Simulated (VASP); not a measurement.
# Mo2SeS3 (P3m1) in VASP: electric field gradients with LDA

Aim: the electric field gradients of Mo2SeS3 with LDA.

Program: VASP 6.6.1. These are calculated values, not measurements. Logs are shortened: lines on timing, memory, paths and dates and some standing lists are left out, and cuts for length are marked.

## Step 1: Starting point

The structure is trigonal, space group P3m1 (No. 156). The conventional cell has a = 3.217 Å, b = 3.217 Å, c = 13.092 Å, α = 90.00°, β = 90.00°, γ = 120.00°. Mo (site symmetry 3m) has 3 S at 2.41 Å and 3 Se at 2.52 Å as nearest neighbours. Around Mo (site symmetry 3m) lie 6 S at 2.41 Å. Se (site symmetry 3m) has 3 Mo at 2.52 Å as nearest neighbours. S (site symmetry 3m) is surrounded by 3 Mo at 2.41 Å. Around S (site symmetry 3m) lie 3 Mo at 2.41 Å. S (site symmetry 3m) has 3 Mo at 2.41 Å as nearest neighbours.

The cell comes from a database or a generator and needn't be the stable form of this composition.

## Step 2: Electric field gradients, LDA, non-collinear spin, zero start, spin-orbit coupling

Contents of INCAR:

```
SYSTEM = Mo2SeS3
ALGO = Normal
EDIFF = 1E-8
ENCUT = 520
GGA = CA
GGA_COMPAT = .False.
ISIF = 2
ISMEAR = -5
LASPH = .True.
LCHARG = .False.
LEFG = .True.
LMAXMIX = 4
LORBIT = 11
LORBMOM = .True.
LREAL = .False.
LSORBIT = .True.
LWAVE = .False.
MAGMOM = 0 0 0 0 0 0 0 0 0 0 0 0 0 0 0 0 0 0
NBANDS = 68
NELM = 150
PREC = Accurate
SIGMA = 0.05
```

Contents of KPOINTS:

```
k-points
0
Gamma
  10 10 2
  0 0 0
```

Contents of POSCAR:

```
Mo2SeS3
1.0
    3.2172830351      0.0000000000      0.0000000000
   -1.6086415176      2.7862488396      0.0000000000
    0.0000000000      0.0000000000     13.0915656500
Mo Se S
2 1 3
Direct
    0.0000000000      0.0000000000      0.2567303400
    0.3333333333      0.6666666667      0.7477152400
    0.3333333333      0.6666666667      0.1266664500
    0.3333333333      0.6666666667      0.3735260600
    0.0000000000      0.0000000000      0.6299167400
    0.0000000000      0.0000000000      0.8654451600
```

Potentials or basis: VASP PAW LDA potentials, release 64 (Mo_sv, Se, S).

Launch:

```sh
$ cat potpaw_LDA.64/Mo_sv/POTCAR potpaw_LDA.64/Se/POTCAR potpaw_LDA.64/S/POTCAR > POTCAR
$ mpirun -np 1 vasp_ncl > vasp.out
```

OUTCAR:

```text
SYSTEM = Mo2SeS3
   EDIFF = 1E-8
   ENCUT = 520
   GGA = CA
   ISIF = 2
   ISMEAR = -5
   LASPH = .True.
   LORBIT = 11
   LREAL = .False.
   LSORBIT = .True.
   NELM = 150
   PREC = Accurate

 ion  position               nearest neighbor table
   1  0.000  0.000  0.257-   4 2.41   4 2.41   4 2.41   3 2.52   3 2.52   3 2.52
   2  0.333  0.667  0.748-   6 2.41   6 2.41   6 2.41   5 2.41   5 2.41   5 2.41
   3  0.333  0.667  0.127-   1 2.52   1 2.52   1 2.52
   4  0.333  0.667  0.374-   1 2.41   1 2.41   1 2.41
   5  0.000  0.000  0.630-   2 2.41   2 2.41   2 2.41
   6  0.000  0.000  0.865-   2 2.41   2 2.41   2 2.41

  LATTYP: Found a hexagonal cell.
 ALAT       =     3.2172830351
 C/A-ratio  =     4.0691370660

  Lattice vectors:

 A1 = (   3.2172830351,   0.0000000000,   0.0000000000)
 A2 = (  -1.6086415176,   2.7862488396,   0.0000000000)
 A3 = (   0.0000000000,   0.0000000000,  13.0915656500)

Analysis of symmetry for initial positions (statically):
=====================================================================
 Subroutine PRICEL returns:
 Original cell was already a primitive cell.

 Routine SETGRP: Setting up the symmetry group for a
 hexagonal supercell.

 Subroutine GETGRP returns: Found  6 space group operations
 (whereof  6 operations were pure point group operations)
 out of a pool of 24 trial point group operations.

The static configuration has the point symmetry C_3v.

Analysis of symmetry for dynamics (positions and initial velocities):
=====================================================================
 Subroutine PRICEL returns:
 Original cell was already a primitive cell.

 Routine SETGRP: Setting up the symmetry group for a
 hexagonal supercell.

 Subroutine GETGRP returns: Found  6 space group operations
 (whereof  6 operations were pure point group operations)
 out of a pool of 24 trial point group operations.

The dynamic configuration has the point symmetry C_3v.

Analysis of structural, dynamic, and magnetic symmetry:
=====================================================================
 Subroutine PRICEL returns:
 Original cell was already a primitive cell.

 Routine SETGRP: Setting up the symmetry group for a
 hexagonal supercell.

 Subroutine GETGRP returns: Found  6 space group operations
 (whereof  6 operations were pure point group operations)
 out of a pool of 24 trial point group operations.

The overall configuration has the point symmetry C_3v.

 Subroutine INISYM returns: Found  6 space group operations
 (whereof  6 operations are pure point group operations),
 and found     1 'primitive' translations

----------------------------------------------------------------------------------------

                                     Primitive cell

  volume of cell :     117.3548

  direct lattice vectors                    reciprocal lattice vectors
     3.217283035  0.000000000  0.000000000     0.310821270  0.179452744  0.000000000
    -1.608641518  2.786248840  0.000000000     0.000000000  0.358905488  0.000000000
     0.000000000  0.000000000 13.091565650     0.000000000  0.000000000  0.076385058

  length of vectors
     3.217283035  3.217283035 13.091565650     0.358905488  0.358905488  0.076385058

  position of ions in fractional coordinates (direct lattice)
     0.000000000  0.000000000  0.256730340
     0.333333333  0.666666667  0.747715240
     0.333333333  0.666666667  0.126666450
     0.333333333  0.666666667  0.373526060
     0.000000000  0.000000000  0.629916740
     0.000000000  0.000000000  0.865445160

  ion indices of the primitive-cell ions
   primitive index   ion index
                 1           1
                 2           2
                 3           3
                 4           4
                 5           5
                 6           6

----------------------------------------------------------------------------------------

 KPOINTS: k-points

[... 1771 lines left out ...]
  ---------------------------------------------------
  free  energy   TOTEN  =       -48.0856915588 eV

  energy  without entropy=      -48.0856915588  energy(sigma->0) =      -48.08569156

 Electric field gradients (V/A^2)
---------------------------------------------------------------------
 ion       V_xx      V_yy      V_zz      V_xy      V_xz      V_yz
---------------------------------------------------------------------
   1      37.127    37.127   -74.254    -0.000     0.000    -0.000
   2      43.919    43.919   -87.838    -0.001     0.000    -0.000
   3      49.578    49.578   -99.156    -0.000     0.000    -0.000
   4      27.259    27.260   -54.519     0.001    -0.000     0.000
   5      29.467    29.467   -58.934     0.001     0.000    -0.000
   6      28.640    28.641   -57.281     0.001     0.000    -0.000
---------------------------------------------------------------------

 Electric field gradients after diagonalization (V/A^2)
 (convention: |V_zz| > |V_xx| > |V_yy|)
----------------------------------------------------------------------
 ion       V_xx      V_yy      V_zz     asymmetry (V_yy - V_xx)/ V_zz
----------------------------------------------------------------------
   1      37.128    37.126   -74.254       0.000
   2      43.919    43.918   -87.838       0.000
   3      49.578    49.578   -99.156       0.000
   4      27.260    27.259   -54.519       0.000
   5      29.468    29.466   -58.934       0.000
   6      28.641    28.640   -57.281       0.000
----------------------------------------------------------------------

           NMR quadrupolar parameters

 Cq : quadrupolar parameter    Cq=e*Q*V_zz/h
 eta: asymmetry parameters     (V_yy - V_xx)/ V_zz
 Q  : nuclear electric quadrupole moment in mb (millibarn)
----------------------------------------------------------------------
 ion       Cq(MHz)       eta       Q (mb)
----------------------------------------------------------------------
   1      -0.180       0.000       1.000
   2      -0.212       0.000       1.000
   3      -0.240       0.000       1.000
   4      -0.132       0.000       1.000
   5      -0.143       0.000       1.000
   6      -0.139       0.000       1.000
----------------------------------------------------------------------

 orbital moment (x)

 # of ion     p       d       tot
 ----------------------------------------
  1        -0.000  -0.000  -0.000
  2         0.000  -0.000  -0.000
  3         0.000  -0.000  -0.000
  4         0.000   0.000   0.000
  5         0.000   0.000   0.000
  6         0.000   0.000   0.000
 ----------------------------------------
           -0.000  -0.000  -0.000

 orbital moment (y)

 # of ion     p       d       tot
 ----------------------------------------
  1        -0.000   0.000   0.000
  2        -0.000  -0.000  -0.000
  3        -0.000   0.000   0.000
  4        -0.000   0.000  -0.000
  5         0.000   0.000   0.000
  6         0.000   0.000   0.000
 ----------------------------------------
            0.000   0.000   0.000

 orbital moment (z)

 # of ion     p       d       tot
 ----------------------------------------
  1         0.000  -0.000  -0.000
  2         0.000   0.000   0.000
  3         0.000  -0.000  -0.000
  4         0.000   0.000   0.000
  5         0.000   0.000   0.000
  6         0.000   0.000   0.000
 ----------------------------------------
            0.000  -0.000  -0.000

 Spin-Orbit-Coupling matrix elements

 Ion:    1  E_soc:     -0.2025761
 l=   1
     0.0000000    -0.0308612    -0.0308766
    -0.0308612     0.0000000    -0.0308612
    -0.0308766    -0.0308612     0.0000000
 l=   2
     0.0000000    -0.0005210     0.0000000    -0.0005210    -0.0026308
    -0.0005210     0.0000000    -0.0017519    -0.0004707    -0.0005210
     0.0000000    -0.0017519     0.0000000    -0.0017519     0.0000000
    -0.0005210    -0.0004707    -0.0017519     0.0000000    -0.0005210
    -0.0026308    -0.0005210     0.0000000    -0.0005210     0.0000000
 l=   3
     0.0000000     0.0000000     0.0000000     0.0000000     0.0000000     0.0000000     0.0000000
     0.0000000     0.0000000     0.0000000     0.0000000     0.0000000     0.0000000     0.0000000
     0.0000000     0.0000000     0.0000000     0.0000000     0.0000000     0.0000000     0.0000000
     0.0000000     0.0000000     0.0000000     0.0000000     0.0000000     0.0000000     0.0000000
[... 89 lines left out ...]
 l=   2
     0.0000000     0.0000000     0.0000000     0.0000000     0.0000000
     0.0000000     0.0000000     0.0000000     0.0000000     0.0000000
     0.0000000     0.0000000     0.0000000     0.0000000     0.0000000
     0.0000000     0.0000000     0.0000000     0.0000000     0.0000000
     0.0000000     0.0000000     0.0000000     0.0000000     0.0000000
 l=   3
     0.0000000     0.0000000     0.0000000     0.0000000     0.0000000     0.0000000     0.0000000
     0.0000000     0.0000000     0.0000000     0.0000000     0.0000000     0.0000000     0.0000000
     0.0000000     0.0000000     0.0000000     0.0000000     0.0000000     0.0000000     0.0000000
     0.0000000     0.0000000     0.0000000     0.0000000     0.0000000     0.0000000     0.0000000
     0.0000000     0.0000000     0.0000000     0.0000000     0.0000000     0.0000000     0.0000000
     0.0000000     0.0000000     0.0000000     0.0000000     0.0000000     0.0000000     0.0000000
     0.0000000     0.0000000     0.0000000     0.0000000     0.0000000     0.0000000     0.0000000

 total charge

# of ion       s       p       d       tot
------------------------------------------
    1        2.287   6.207   3.977  12.472
    2        2.291   6.214   3.945  12.451
    3        1.485   2.329   0.066   3.881
    4        1.358   2.328   0.000   3.686
    5        1.362   2.318   0.000   3.680
    6        1.359   2.325   0.000   3.684
--------------------------------------------------
tot         10.143  21.722   7.988  39.853

 magnetization (x)

# of ion       s       p       d       tot
------------------------------------------
    1        0.000   0.000  -0.000  -0.000
    2        0.000   0.000   0.000   0.000
    3        0.000   0.000   0.000   0.000
    4       -0.000   0.000   0.000  -0.000
    5        0.000   0.000   0.000   0.000
    6        0.000   0.000   0.000   0.000
--------------------------------------------------
tot         -0.000   0.000  -0.000  -0.000

 magnetization (y)

# of ion       s       p       d       tot
------------------------------------------
    1        0.000   0.000  -0.000  -0.000
    2        0.000   0.000   0.000   0.000
    3        0.000   0.000   0.000   0.000
    4        0.000   0.000   0.000   0.000
    5        0.000   0.000   0.000   0.000
    6        0.000   0.000   0.000   0.000
--------------------------------------------------
tot          0.000   0.000  -0.000  -0.000

 magnetization (z)

# of ion       s       p       d       tot
------------------------------------------
    1        0.000   0.000  -0.000  -0.000
    2        0.000  -0.000  -0.000  -0.000
    3        0.000   0.000   0.000   0.000
    4        0.000  -0.000   0.000  -0.000
    5       -0.000   0.000   0.000  -0.000
    6        0.000  -0.000   0.000  -0.000
--------------------------------------------------
tot          0.000  -0.000  -0.000  -0.000
```

It took 11 min on 1 thread of AMD EPYC 9R45 (Zen 5), shared host; peak memory 0.63 GiB.

Results:

* Free energy: -48.0857 eV
* Pressure: -5.4 GPa
* Largest force: 0.319 eV/Å
* Net moment: 0.00 μB per cell
* Valence electrons inside the program's atomic spheres: Mo 12.47, 12.45; Se 3.88; S 3.69, 3.68

Forces on the atoms (eV/Å):
```
Mo   0.000  0.000  0.074
Mo   0.000  0.000  0.009
Se   0.000  0.000  0.245
S    0.000  0.000 -0.319
S    0.000  0.000  0.291
S    0.000  0.000 -0.299
```

Stress tensor (GPa, compression positive):
```
-6.05  0.00  0.00
 0.00 -6.05  0.00
 0.00  0.00 -4.18
```

Moments on the atoms (μB; x, y, z):
```
Mo  0.00 0.00 0.00
Mo  0.00 0.00 0.00
Se  0.00 0.00 0.00
S   0.00 0.00 0.00
S   0.00 0.00 0.00
S   0.00 0.00 0.00
```

Electric field gradients, principal values (V/Å²):
```tsv
atom	Vxx	Vyy	Vzz
1 Mo	37.126	37.128	-74.254
2 Mo	43.918	43.919	-87.838
3 Se	49.578	49.578	-99.156
4 S	27.259	27.260	-54.519
5 S	29.466	29.468	-58.934
6 S	28.640	28.641	-57.281
```
